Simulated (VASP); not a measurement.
# CdS (P6_3mc) in VASP: further runs

CdS is run at these levels: PBE+U; tasks: single point.

Everything below comes from runs of VASP 6.6.1. Logs are shortened: lines on timing, memory, paths and dates and some standing lists are left out, and cuts for length are marked.

## Step 1: The cell of the first run

It takes space group P6_3mc (No. 186, hexagonal). The conventional cell has a = 4.137 Å, b = 4.137 Å, c = 6.714 Å, α = 90.00°, β = 90.00°, γ = 120.00°. Within 3.3 Å of Cd (site symmetry 3m) lie 4 S at 2.52 to 2.53 Å. S (site symmetry 3m) has 4 Cd at 2.52 to 2.53 Å within 3.3 Å.

## Step 2: Single point, PBE+U

File INCAR:

```
PREC     = Accurate       # precision mode
ENCUT    = 520            # plane-wave cutoff, eV
EDIFF    = 1E-6           # SCF threshold, eV
ISMEAR   = 0              # smearing method
SIGMA    = 0.01           # smearing width, eV
LREAL    = F              # projectors in reciprocal space
LASPH    = T              # aspherical terms in the spheres
NELM     = 150            # most SCF steps
ALGO     = Normal         # electronic algorithm
ISIF     = 2              # what is computed and relaxed
LWAVE    = F              # write WAVECAR
LCHARG   = T              # write CHGCAR
LDAU     = T              # DFT+U
LDAUTYPE = 2            
LDAUL    = 2 -1           # shell
LDAUU    = 2 0            # U, eV
LDAUJ    = 0 0          
LDAUPRINT= 1            
GGA      = PE             # functional
LELF     = T              # ELF
LVHAR    = T            
NBANDS   = 26             # bands
LUSENCCL = F
```

File KPOINTS:

```
regular mesh
0
Gamma
  6 6 4
```

File POSCAR:

```
CdS
1.0
    4.1370000000      0.0000000000      0.0000000000
   -2.0685000000      3.5827470955      0.0000000000
    0.0000000000      0.0000000000      6.7144000000
Cd S
2 2
Direct
    0.6666666667      0.3333333333      0.0000000000
    0.3333333333      0.6666666667      0.5000000000
    0.6666666667      0.3333333333      0.3750000000
    0.3333333333      0.6666666667      0.8750000000
```

Potentials or basis: VASP PAW PBE potentials, release 64 (Cd, S).

Started as:

```console
cat potpaw_PBE.64/Cd/POTCAR potpaw_PBE.64/S/POTCAR > POTCAR
mpirun -np 1 vasp_std > vasp.out
```

OUTCAR:

```text
PREC = Accurate
   ENCUT = 520
   EDIFF = 1E-6
   ISMEAR = 0
   LREAL = F
   LASPH = T
   NELM = 150
   ISIF = 2
   GGA = PE

 ion  position               nearest neighbor table
   1  0.667  0.333  0.000-   3 2.52   4 2.53   4 2.53   4 2.53
   2  0.333  0.667  0.500-   4 2.52   3 2.53   3 2.53   3 2.53
   3  0.667  0.333  0.375-   1 2.52   2 2.53   2 2.53   2 2.53
   4  0.333  0.667  0.875-   2 2.52   1 2.53   1 2.53   1 2.53

  LATTYP: Found a hexagonal cell.
 ALAT       =     4.1370000000
 C/A-ratio  =     1.6230118443

  Lattice vectors:

 A1 = (   4.1370000000,   0.0000000000,   0.0000000000)
 A2 = (  -2.0685000000,   3.5827470955,   0.0000000000)
 A3 = (   0.0000000000,   0.0000000000,   6.7144000000)

Analysis of symmetry for initial positions (statically):
=====================================================================
 Subroutine PRICEL returns:
 Original cell was already a primitive cell.

 Routine SETGRP: Setting up the symmetry group for a
 hexagonal supercell.

 Subroutine GETGRP returns: Found 12 space group operations
 (whereof  6 operations were pure point group operations)
 out of a pool of 24 trial point group operations.

The static configuration has the point symmetry C_3v.
 The point group associated with its full space group is C_6v.

Analysis of symmetry for dynamics (positions and initial velocities):
=====================================================================
 Subroutine PRICEL returns:
 Original cell was already a primitive cell.

 Routine SETGRP: Setting up the symmetry group for a
 hexagonal supercell.

 Subroutine GETGRP returns: Found 12 space group operations
 (whereof  6 operations were pure point group operations)
 out of a pool of 24 trial point group operations.

The dynamic configuration has the point symmetry C_3v.
 The point group associated with its full space group is C_6v.
[... 174 lines left out ...]

atom =   2  type =  1  l = 2

 onsite density matrix

spin component  1

  0.9696 -0.0000 -0.0000  0.0037  0.0000
 -0.0000  0.9669  0.0000  0.0000  0.0037
 -0.0000  0.0000  0.9725  0.0000  0.0000
  0.0037  0.0000  0.0000  0.9669 -0.0000
  0.0000  0.0037  0.0000 -0.0000  0.9696

spin component  2

  0.9696 -0.0000 -0.0000  0.0037  0.0000
 -0.0000  0.9669  0.0000  0.0000  0.0037
 -0.0000  0.0000  0.9725  0.0000  0.0000
  0.0037  0.0000  0.0000  0.9669 -0.0000
  0.0000  0.0037  0.0000 -0.0000  0.9696

 occupancies and eigenvectors

  o =  0.9643  v = -0.5718  0.0000  0.0000  0.8204 -0.0000  0.0000  0.0000  0.0000  0.0000  0.0000      0.0000  0.0000  0.0000  0.0000  0.0000  0.0000  0.0000  0.0000  0.0000  0.0000
  o =  0.9643  v =  0.0000  0.0000  0.0000  0.0000  0.0000 -0.5718  0.0000  0.0000  0.8204 -0.0000      0.0000  0.0000  0.0000  0.0000  0.0000  0.0000  0.0000  0.0000  0.0000  0.0000
  o =  0.9643  v = -0.0000 -0.8204 -0.0000  0.0000  0.5718 -0.0000 -0.0000 -0.0000 -0.0000 -0.0000      0.0000  0.0000  0.0000 -0.0000  0.0000  0.0000  0.0000  0.0000  0.0000  0.0000
  o =  0.9643  v = -0.0000 -0.0000 -0.0000 -0.0000 -0.0000 -0.0000 -0.8204 -0.0000  0.0000  0.5718      0.0000  0.0000  0.0000  0.0000  0.0000  0.0000  0.0000  0.0000 -0.0000  0.0000
  o =  0.9721  v =  0.0000  0.0000  0.0000  0.0000  0.0000  0.8204  0.0000 -0.0000  0.5718  0.0000      0.0000  0.0000  0.0000  0.0000  0.0000  0.0000  0.0000  0.0000  0.0000  0.0000
  o =  0.9721  v =  0.8204  0.0000 -0.0000  0.5718  0.0000  0.0000  0.0000  0.0000  0.0000  0.0000      0.0000  0.0000  0.0000  0.0000  0.0000  0.0000  0.0000  0.0000  0.0000  0.0000
  o =  0.9721  v =  0.0000 -0.5718  0.0000  0.0000 -0.8204  0.0000  0.0000  0.0000  0.0000  0.0000      0.0000  0.0000  0.0000  0.0000  0.0000  0.0000  0.0000  0.0000  0.0000  0.0000
  o =  0.9721  v =  0.0000  0.0000  0.0000  0.0000  0.0000  0.0000 -0.5718  0.0000  0.0000 -0.8204      0.0000  0.0000  0.0000  0.0000  0.0000  0.0000  0.0000  0.0000  0.0000  0.0000
  o =  0.9725  v =  0.0000  0.0000  0.0000  0.0000  0.0000 -0.0000  0.0000  1.0000 -0.0000  0.0000      0.0000  0.0000  0.0000  0.0000  0.0000  0.0000  0.0000  0.0000  0.0000  0.0000
  o =  0.9725  v = -0.0000  0.0000  1.0000 -0.0000  0.0000  0.0000  0.0000  0.0000  0.0000  0.0000      0.0000  0.0000  0.0000  0.0000  0.0000  0.0000  0.0000  0.0000  0.0000  0.0000

 number of electron      35.9999996 magnetization

 Free energy of the ion-electron system (eV)
  ---------------------------------------------------
  ext. energy  EPLUGINS =         0.00000000
  ---------------------------------------------------
  free energy    TOTEN  =       -11.55696403 eV

  energy without entropy =      -11.55696403  energy(sigma->0) =      -11.55696403

 E-fermi :   1.2335     XC(G=0):  -9.1135

 val. band max:        1.1920972440   @ k =   0.0000   0.0000   0.0000
 cond. band min:       2.5347042490   @ k =   0.0000   0.0000   0.0000
 fundamental gap:      1.3426070051
 Fermi energy:         1.2334817142

 k-point     1 :       0.0000    0.0000    0.0000
  band No.  band energies     occupation
      1     -11.0583      2.00000
      2     -10.6970      2.00000
      3      -7.1949      2.00000
      4      -7.1723      2.00000
      5      -7.1723      2.00000
      6      -7.0946      2.00000
[... 598 lines left out ...]
     25      10.5609      0.00000
     26      10.5609      0.00000

------------------------ aborting loop because EDIFF is reached ----------------------------------------

  FORCE on cell =-STRESS in cart. coord.  units (eV):
  Direction    XX          YY          ZZ          XY          YZ          ZX
  --------------------------------------------------------------------------------------
  -------------------------------------------------------------------------------------
  Total        1.6493047      1.6493047      2.0637182      0.0000000      0.0000000     -0.0000000
  in kB       26.5523274     26.5523274     33.2240139      0.0000000      0.0000000     -0.0000000
  external PRESSURE =      28.7762229 kB  Pullay stress =       0.0000000 kB

 VOLUME and BASIS-vectors are now :
 -----------------------------------------------------------------------------
  energy-cutoff  :      520.00
  volume of cell :       99.52
      direct lattice vectors                 reciprocal lattice vectors
     4.137000000  0.000000000  0.000000000     0.241721054  0.139557716 -0.000000000
    -2.068500000  3.582747095  0.000000000     0.000000000  0.279115431  0.000000000
     0.000000000  0.000000000  6.714400000     0.000000000 -0.000000000  0.148933635

 POSITION                                       TOTAL-FORCE (eV/Angst)
 -----------------------------------------------------------------------------------
      2.06850      1.19425      0.00000        -0.000000      0.000000     -0.073421
     -0.00000      2.38850      3.35720        -0.000000      0.000000     -0.073421
      2.06850      1.19425      2.51790        -0.000000     -0.000000      0.073421
     -0.00000      2.38850      5.87510         0.000000      0.000000      0.073421
 -----------------------------------------------------------------------------------
    total drift:                               -0.000000     -0.000000      0.000077

  FREE ENERGIE OF THE ION-ELECTRON SYSTEM (eV)
  ---------------------------------------------------
  free  energy   TOTEN  =       -11.5569640312 eV

  energy  without entropy=      -11.5569640312  energy(sigma->0) =      -11.55696403
```

stdout:

```text
Offloading initialized ...    1 GPUs detected
 POSCAR found type information on POSCAR CdS
 POSCAR found :  2 types and       4 ions
 scaLAPACK will be used selectively (only on CPU)
 LDA part: xc-table for (Slater+PW92), standard interpolation
 POSCAR, INCAR and KPOINTS ok, starting setup
 FFT: planning ... GRIDC
 FFT: planning ... GRID_SOFT
 FFT: planning ... GRID
 WAVECAR not read
 entering main loop
```

It took 21 s on 1 × NVIDIA H100 80GB with 1 thread of AMD EPYC 7R13 (Zen 3), shared host; peak memory 1.2 GiB.

What came out:

```
Free energy            : -11.5570 eV
Pressure               : 2.9 GPa
Largest force          : 0.073 eV/Å
Band gap on the k mesh : 1.34 eV
```

Forces on the atoms (eV/Å):
```
Cd   0.000  0.000 -0.073
Cd   0.000  0.000 -0.073
S    0.000  0.000  0.073
S    0.000  0.000  0.073
```

Eigenvalues of the final occupation matrices:
```
    site  spin  trace               eigenvalues
site 1 d     1   4.85  0.96 0.96 0.97 0.97 0.97
site 1 d     2   4.85  0.96 0.96 0.97 0.97 0.97
site 2 d     1   4.85  0.96 0.96 0.97 0.97 0.97
site 2 d     2   4.85  0.96 0.96 0.97 0.97 0.97
```

## Step 3: Single point, PBE+U

File INCAR:

```
  PREC = Accurate
  ENCUT = 520
  EDIFF = 1E-6
  ISMEAR = 0
  SIGMA = 0.01
  LREAL = F
  LASPH = T
  NELM = 150
  ALGO = Normal
  ISIF = 2
  LWAVE = F
  LCHARG = F
  LDAU = T
  LDAUTYPE = 2
  LDAUL = 2 -1
  LDAUU = 5 0
  LDAUJ = 0 0
  LDAUPRINT = 1
  GGA = PE
  NBANDS = 26
  LUSENCCL = F
```

File KPOINTS:

```
Automatic mesh
0
Gamma
  6 6 4
```

POSCAR is that of step 2.

Potentials or basis: VASP PAW PBE potentials, release 64 (Cd, S).

Started as:

```console
cat potpaw_PBE.64/Cd/POTCAR potpaw_PBE.64/S/POTCAR > POTCAR
mpirun -np 1 vasp_std > vasp.out
```

Wall time 21 s (1 × NVIDIA H100 80GB with 1 thread of AMD EPYC 7R13 (Zen 3), shared host); peak memory 1.2 GiB.

The run converged. Its results:

```yaml
Free_energy: -10.8944 eV
Pressure: 2.3 GPa
Largest_force: 0.074 eV/Å
Band_gap_on_the_k_mesh: 1.52 eV
```

Forces in eV/Å, atoms in the order of the input:
```
Cd   0.000  0.000 -0.074
Cd   0.000  0.000 -0.074
S    0.000  0.000  0.074
S    0.000  0.000  0.074
```

Stress tensor (GPa, compression positive):
```
2.09 0.00 0.00
0.00 2.09 0.00
0.00 0.00 2.70
```

Levels at points of the mesh, in eV from the valence-band top:
| k point | band 15 | band 16 | band 17 | band 18 | band 19 | band 20 | band 21 | band 22 |
| --- | --- | --- | --- | --- | --- | --- | --- | --- |
| (0.00, 0.00, 0.00) | -0.68 | -0.03 | 0.00 | 0.00 | 1.52 | 3.08 | 6.76 | 6.76 |
| (0.50, 0.00, 0.00) | -2.46 | -1.68 | -1.21 | -0.65 | 4.00 | 4.06 | 5.21 | 6.68 |
| (0.00, 0.00, 0.50) | -0.35 | -0.35 | -0.35 | -0.35 | 3.16 | 3.16 | 6.45 | 6.45 |
| (0.50, 0.00, 0.50) | -1.20 | -1.20 | -1.20 | -1.20 | 3.71 | 3.71 | 5.55 | 5.55 |

Eigenvalues of the final occupation matrices:
| site | spin | trace | eigenvalues |
| --- | --- | --- | --- |
| site 1 d | 1 | 4.93 | 0.98 0.98 0.99 0.99 0.99 |
| site 1 d | 2 | 4.93 | 0.98 0.98 0.99 0.99 0.99 |
| site 2 d | 1 | 4.93 | 0.98 0.98 0.99 0.99 0.99 |
| site 2 d | 2 | 4.93 | 0.98 0.98 0.99 0.99 0.99 |
